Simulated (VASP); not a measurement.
# ScIr (Pm-3m) in VASP: further runs, part 2 of 2

VASP 6.6.1. Earlier steps stand in the parts before.

**3. Single point, r2SCAN**

Input file POSCAR:

```
ScIr
1.0
    3.2060000000      0.0000000000      0.0000000000
    0.0000000000      3.2060000000      0.0000000000
    0.0000000000      0.0000000000      3.2060000000
Sc Ir
1 1
Direct
    0.5000000000      0.4376169682      0.5000000000
    0.0000000000      0.0000000000      0.0000000000
```

Input file INCAR.step1:

```
ALGO = Normal
EDIFF = 1E-4
ENCUT = 520
GGA = PE
ISMEAR = -1
LASPH = True
LCHARG = False
LREAL = False
LWAVE = True
NBANDS = 17
NELM = 60
PREC = Accurate
SIGMA = 0.15
```

Input file INCAR.step2:

```
ALGO = Normal
EDIFF = 1E-7
ENCUT = 520
ISIF = 2
ISMEAR = -1
ISTART = 1
LASPH = True
LCHARG = False
LMIXTAU = True
LREAL = False
LWAVE = False
METAGGA = R2SCAN
NBANDS = 17
NELM = 60
PREC = Accurate
SIGMA = 0.15
```

Input file KPOINTS:

```
k-points
0
Gamma
  7 7 7
```

Potentials or basis: VASP PAW PBE potentials, release 64 (Sc_sv, Ir).

On the command line:

```bash
cat potpaw_PBE.64/Sc_sv/POTCAR potpaw_PBE.64/Ir/POTCAR > POTCAR
cp INCAR.step1 INCAR
mpirun -np 1 vasp_std > vasp.out
cp INCAR.step2 INCAR
mpirun -np 1 vasp_std > vasp.out
```

OUTCAR:

```text
EDIFF = 1E-7
   ENCUT = 520
   ISIF = 2
   ISMEAR = -1
   ISTART = 1
   LASPH = True
   LREAL = False
   METAGGA = R2SCAN
   NELM = 60
   PREC = Accurate

 ion  position               nearest neighbor table
   1  0.500  0.438  0.500-   2 2.67   2 2.67   2 2.67   2 2.67   2 2.90   2 2.90   2 2.90   2 2.90

   2  0.000  0.000  0.000-   1 2.67   1 2.67   1 2.67   1 2.67   1 2.90   1 2.90   1 2.90   1 2.90

  LATTYP: Found a simple cubic cell.
 ALAT       =     3.2060000000

  Lattice vectors:

 A1 = (   3.2060000000,   0.0000000000,   0.0000000000)
 A2 = (   0.0000000000,   3.2060000000,   0.0000000000)
 A3 = (   0.0000000000,   0.0000000000,   3.2060000000)

Analysis of symmetry for initial positions (statically):
=====================================================================
 Subroutine PRICEL returns:
 Original cell was already a primitive cell.

 Routine SETGRP: Setting up the symmetry group for a
 simple cubic supercell.

[... 157 lines left out ...]

 Free energy of the ion-electron system (eV)
  ---------------------------------------------------
  ext. energy  EPLUGINS =         0.00000000
  ---------------------------------------------------
  free energy    TOTEN  =       -65.97646791 eV

  energy without entropy =      -65.96736366  energy(sigma->0) =      -65.97191579

 E-fermi :   7.1572     XC(G=0): -13.3332

 val. band max:        6.7139317722   @ k =   0.4286   0.4286   0.0000
 cond. band min:       7.7012342343   @ k =   0.4286   0.4286   0.4286
 fundamental gap:      0.9873024621
 Fermi energy:         7.1571610415

 k-point     1 :       0.0000    0.0000    0.0000
  band No.  band energies     occupation
      1     -44.0173      2.00000
      2     -21.5986      2.00000
      3     -21.5823      2.00000
      4     -21.5823      2.00000
      5      -1.0729      2.00000
      6       2.0758      2.00000
[... 457 lines left out ...]
      4     -21.6234      2.00000
      5       1.0743      2.00000
      6       3.1091      2.00000
[... 9 lines left out ...]
     16      14.1354      0.00000
     17      17.7830      0.00000

 [... further k-points ...]
[... 5 lines left out ...]
  --------------------------------------------------------------------------------------
  -------------------------------------------------------------------------------------
  Total        0.9538214      0.6463197      0.9538214      0.0000000      0.0000000      0.0000000
  in kB       46.3753379     31.4244303     46.3753379      0.0000000      0.0000000      0.0000000
  external PRESSURE =      41.3917020 kB  Pullay stress =       0.0000000 kB

 VOLUME and BASIS-vectors are now :
 -----------------------------------------------------------------------------
  energy-cutoff  :      520.00
  volume of cell :       32.95
      direct lattice vectors                 reciprocal lattice vectors
     3.206000000  0.000000000  0.000000000     0.311915159  0.000000000  0.000000000
     0.000000000  3.206000000  0.000000000     0.000000000  0.311915159  0.000000000
     0.000000000  0.000000000  3.206000000     0.000000000  0.000000000  0.311915159

 POSITION                                       TOTAL-FORCE (eV/Angst)
 -----------------------------------------------------------------------------------
      1.60300      1.40300      1.60300        -0.000000      1.278602      0.000000
      0.00000      0.00000      0.00000         0.000000     -1.278602     -0.000000
 -----------------------------------------------------------------------------------
    total drift:                                0.000000     -0.000403      0.000000

  FREE ENERGIE OF THE ION-ELECTRON SYSTEM (eV)
  ---------------------------------------------------
  free  energy   TOTEN  =       -65.9764679092 eV

  energy  without entropy=      -65.9673636611  energy(sigma->0) =      -65.97191579
```

It took 41 s on 1 thread of Intel Xeon 6975P-C, shared host; peak memory 0.16 GiB.

What came out:

```
Free energy            : -65.9765 eV
Pressure               : 4.1 GPa
Largest force          : 1.279 eV/Å
Band gap on the k mesh : 0.99 eV, indirect (least direct gap 1.77 eV)
```

Forces on the atoms (eV/Å):
```
Sc   0.000  1.279  0.000
Ir   0.000 -1.279  0.000
```

Levels at points of the mesh, in eV from the valence-band top:
```tsv
k point	band 6	band 7	band 8	band 9	band 10	band 11	band 12	band 13	band 14	band 15
(0.00, 0.00, 0.00)	-4.64	-4.48	-1.52	-1.35	-1.35	2.78	3.23	5.03	5.03	5.25
```

Caveat: the PAW data sets were made with another functional, which shifts forces and pressure a little; spin-orbit coupling is left out, which moves the levels of the heavy elements; an odd mesh through Γ misses points on the zone boundary, where band edges often lie.

**4. Single point, r2SCAN**

Changes to POSCAR since step 3:

```diff
@@ -8,3 +8,3 @@
 Direct
-    0.5000000000      0.4376169682      0.5000000000
+    0.5000000000      0.4688084841      0.5000000000
     0.0000000000      0.0000000000      0.0000000000
```

Input file INCAR.step1:

```
PREC     = Accurate       # precision mode
ENCUT    = 520            # plane-wave cutoff, eV
ISMEAR   = -1             # smearing method
SIGMA    = 0.15           # smearing width, eV
LREAL    = False          # projectors in reciprocal space
LASPH    = True           # aspherical terms in the spheres
NELM     = 100            # most SCF steps
NBANDS   = 17             # bands
GGA      = PE             # functional
ALGO     = Normal         # electronic algorithm
EDIFF    = 1E-4           # SCF threshold, eV
LWAVE    = True           # write WAVECAR
LCHARG   = False          # write CHGCAR
```

Input file INCAR.step2:

```
PREC     = Accurate       # precision mode
ENCUT    = 520            # plane-wave cutoff, eV
EDIFF    = 1E-7           # SCF threshold, eV
ISMEAR   = -1             # smearing method
SIGMA    = 0.15           # smearing width, eV
LREAL    = False          # projectors in reciprocal space
LASPH    = True           # aspherical terms in the spheres
NELM     = 100            # most SCF steps
ALGO     = Normal         # electronic algorithm
ISIF     = 2              # what is computed and relaxed
LWAVE    = False          # write WAVECAR
LCHARG   = False          # write CHGCAR
METAGGA  = R2SCAN         # meta-GGA
LMIXTAU  = True         
NBANDS   = 17             # bands
ISTART   = 1
```

Input file KPOINTS:

```
regular mesh
0
Gamma
  7 7 7
```

On the command line:

```bash
cat potpaw_PBE.64/Sc_sv/POTCAR potpaw_PBE.64/Ir/POTCAR > POTCAR
cp INCAR.step1 INCAR
mpirun -np 1 vasp_std > vasp.out
cp INCAR.step2 INCAR
mpirun -np 1 vasp_std > vasp.out
```

Wall time 54 s (1 thread of Intel Xeon 6975P-C, shared host); peak memory 0.16 GiB.

The run converged. Its results:

```
Free energy            : -66.0717 eV
Pressure               : 2.5 GPa
Largest force          : 0.629 eV/Å
Band gap on the k mesh : 0.98 eV, indirect (least direct gap 1.78 eV)
```

Forces on the atoms (eV/Å):
```
Sc   0.000  0.629  0.000
Ir   0.000 -0.629  0.000
```

Stress tensor (GPa, compression positive):
```
2.60 0.00 0.00
0.00 2.27 0.00
0.00 0.00 2.60
```

Levels at points of the mesh, in eV from the valence-band top:
| k point | band 8 | band 9 | band 10 | band 11 | band 12 | band 13 |
| --- | --- | --- | --- | --- | --- | --- |
| (0.00, 0.00, 0.00) | -1.45 | -1.40 | -1.40 | 3.01 | 3.12 | 5.09 |

Caveat: the PAW data sets were made with another functional, which shifts forces and pressure a little; spin-orbit coupling is left out, which moves the levels of the heavy elements; an odd mesh through Γ misses points on the zone boundary, where band edges often lie.

**5. Single point, r2SCAN**

Changes to POSCAR since step 4:

```diff
@@ -8,3 +8,3 @@
 Direct
-    0.5000000000      0.4688084841      0.5000000000
+    0.5000000000      0.5311915159      0.5000000000
     0.0000000000      0.0000000000      0.0000000000
```

Input file INCAR.step1:

```
PREC = Accurate
ENCUT = 520
ISMEAR = -1
SIGMA = 0.15
LREAL = F
LASPH = T
NELM = 100
NBANDS = 17
GGA = PE
ALGO = Normal
EDIFF = 1E-4
LWAVE = T
LCHARG = F
```

Input file INCAR.step2:

```
PREC = Accurate
ENCUT = 520
EDIFF = 1E-7
ISMEAR = -1
SIGMA = 0.15
LREAL = F
LASPH = T
NELM = 100
ALGO = Normal
ISIF = 2
LWAVE = F
LCHARG = T
METAGGA = R2SCAN
LMIXTAU = T
LELF = T
LVHAR = T
NBANDS = 17
ISTART = 1
```

Input file KPOINTS:

```
Automatic mesh
0
Gamma
  7 7 7
```

On the command line:

```bash
cat potpaw_PBE.64/Sc_sv/POTCAR potpaw_PBE.64/Ir/POTCAR > POTCAR
cp INCAR.step1 INCAR
mpirun -np 1 vasp_std > vasp.out
cp INCAR.step2 INCAR
mpirun -np 1 vasp_std > vasp.out
```

Wall time 58 s (1 thread of Intel Xeon 6975P-C, shared host); peak memory 0.16 GiB.

The run converged. Its results:

| Item | Value |
| --- | --- |
| Free energy | -66.0717 eV |
| Pressure | 2.5 GPa |
| Largest force | 0.629 eV/Å |
| Band gap on the k mesh | 0.98 eV, indirect (least direct gap 1.78 eV) |

Forces on the atoms (eV/Å):
```
Sc   0.000 -0.629  0.000
Ir   0.000  0.629  0.000
```

Stress tensor (GPa, compression positive):
```
2.60 0.00 0.00
0.00 2.27 0.00
0.00 0.00 2.60
```

Levels at points of the mesh, in eV from the valence-band top:
```
           k point  band 8  band 9  band 10  band 11  band 12  band 13
(0.00, 0.00, 0.00)   -1.45   -1.40    -1.40     3.01     3.12     5.09
```

Caveat: the PAW data sets were made with another functional, which shifts forces and pressure a little; spin-orbit coupling is left out, which moves the levels of the heavy elements; an odd mesh through Γ misses points on the zone boundary, where band edges often lie.

**6. Single point, r2SCAN**

Changes to POSCAR since step 5:

```diff
@@ -8,3 +8,3 @@
 Direct
-    0.5000000000      0.5311915159      0.5000000000
+    0.5000000000      0.5623830318      0.5000000000
     0.0000000000      0.0000000000      0.0000000000
```

Input file INCAR.step1:

```
SYSTEM = ScIr
ALGO = Normal
EDIFF = 1E-4
ENCUT = 520
GGA = PE
ISMEAR = -1
LASPH = .TRUE.
LCHARG = .FALSE.
LREAL = .FALSE.
LWAVE = .TRUE.
NBANDS = 17
NELM = 60
PREC = Accurate
SIGMA = 0.15
```

Input file INCAR.step2:

```
SYSTEM = ScIr
ALGO = Normal
EDIFF = 1E-6
ENCUT = 520
ISIF = 2
ISMEAR = -1
ISTART = 1
LASPH = .TRUE.
LCHARG = .FALSE.
LMIXTAU = .TRUE.
LREAL = .FALSE.
LWAVE = .FALSE.
METAGGA = R2SCAN
NBANDS = 17
NELM = 60
PREC = Accurate
SIGMA = 0.15
```

Input file KPOINTS:

```
k-points
0
G
  7 7 7
  0 0 0
```

Potentials or basis: VASP PAW PBE potentials, release 64 (Sc_sv, Ir).

On the command line:

```bash
cat potpaw_PBE.64/Sc_sv/POTCAR potpaw_PBE.64/Ir/POTCAR > POTCAR
cp INCAR.step1 INCAR
mpirun -np 1 vasp_std > vasp.out
cp INCAR.step2 INCAR
mpirun -np 1 vasp_std > vasp.out
```

Wall time 39 s (1 thread of Intel Xeon 6975P-C, shared host); peak memory 0.16 GiB.

Results (log left out):

```
Free energy            : -65.9765 eV
Pressure               : 4.2 GPa
Largest force          : 1.279 eV/Å
Band gap on the k mesh : 0.99 eV, indirect (least direct gap 1.77 eV)
```

Forces in eV/Å, atoms in the order of the input:
```
Sc   0.000 -1.279  0.000
Ir   0.000  1.279  0.000
```

Stress tensor (GPa, compression positive):
```
4.65 0.00 0.00
0.00 3.16 0.00
0.00 0.00 4.65
```

Levels at points of the mesh, in eV from the valence-band top:
```csv
k point,band 6,band 7,band 8,band 9,band 10,band 11,band 12,band 13,band 14,band 15
"(0.00, 0.00, 0.00)",-4.64,-4.48,-1.52,-1.35,-1.35,2.78,3.23,5.03,5.03,5.25
```

Caveat: the PAW data sets were made with another functional, which shifts forces and pressure a little; spin-orbit coupling is left out, which moves the levels of the heavy elements; an odd mesh through Γ misses points on the zone boundary, where band edges often lie.
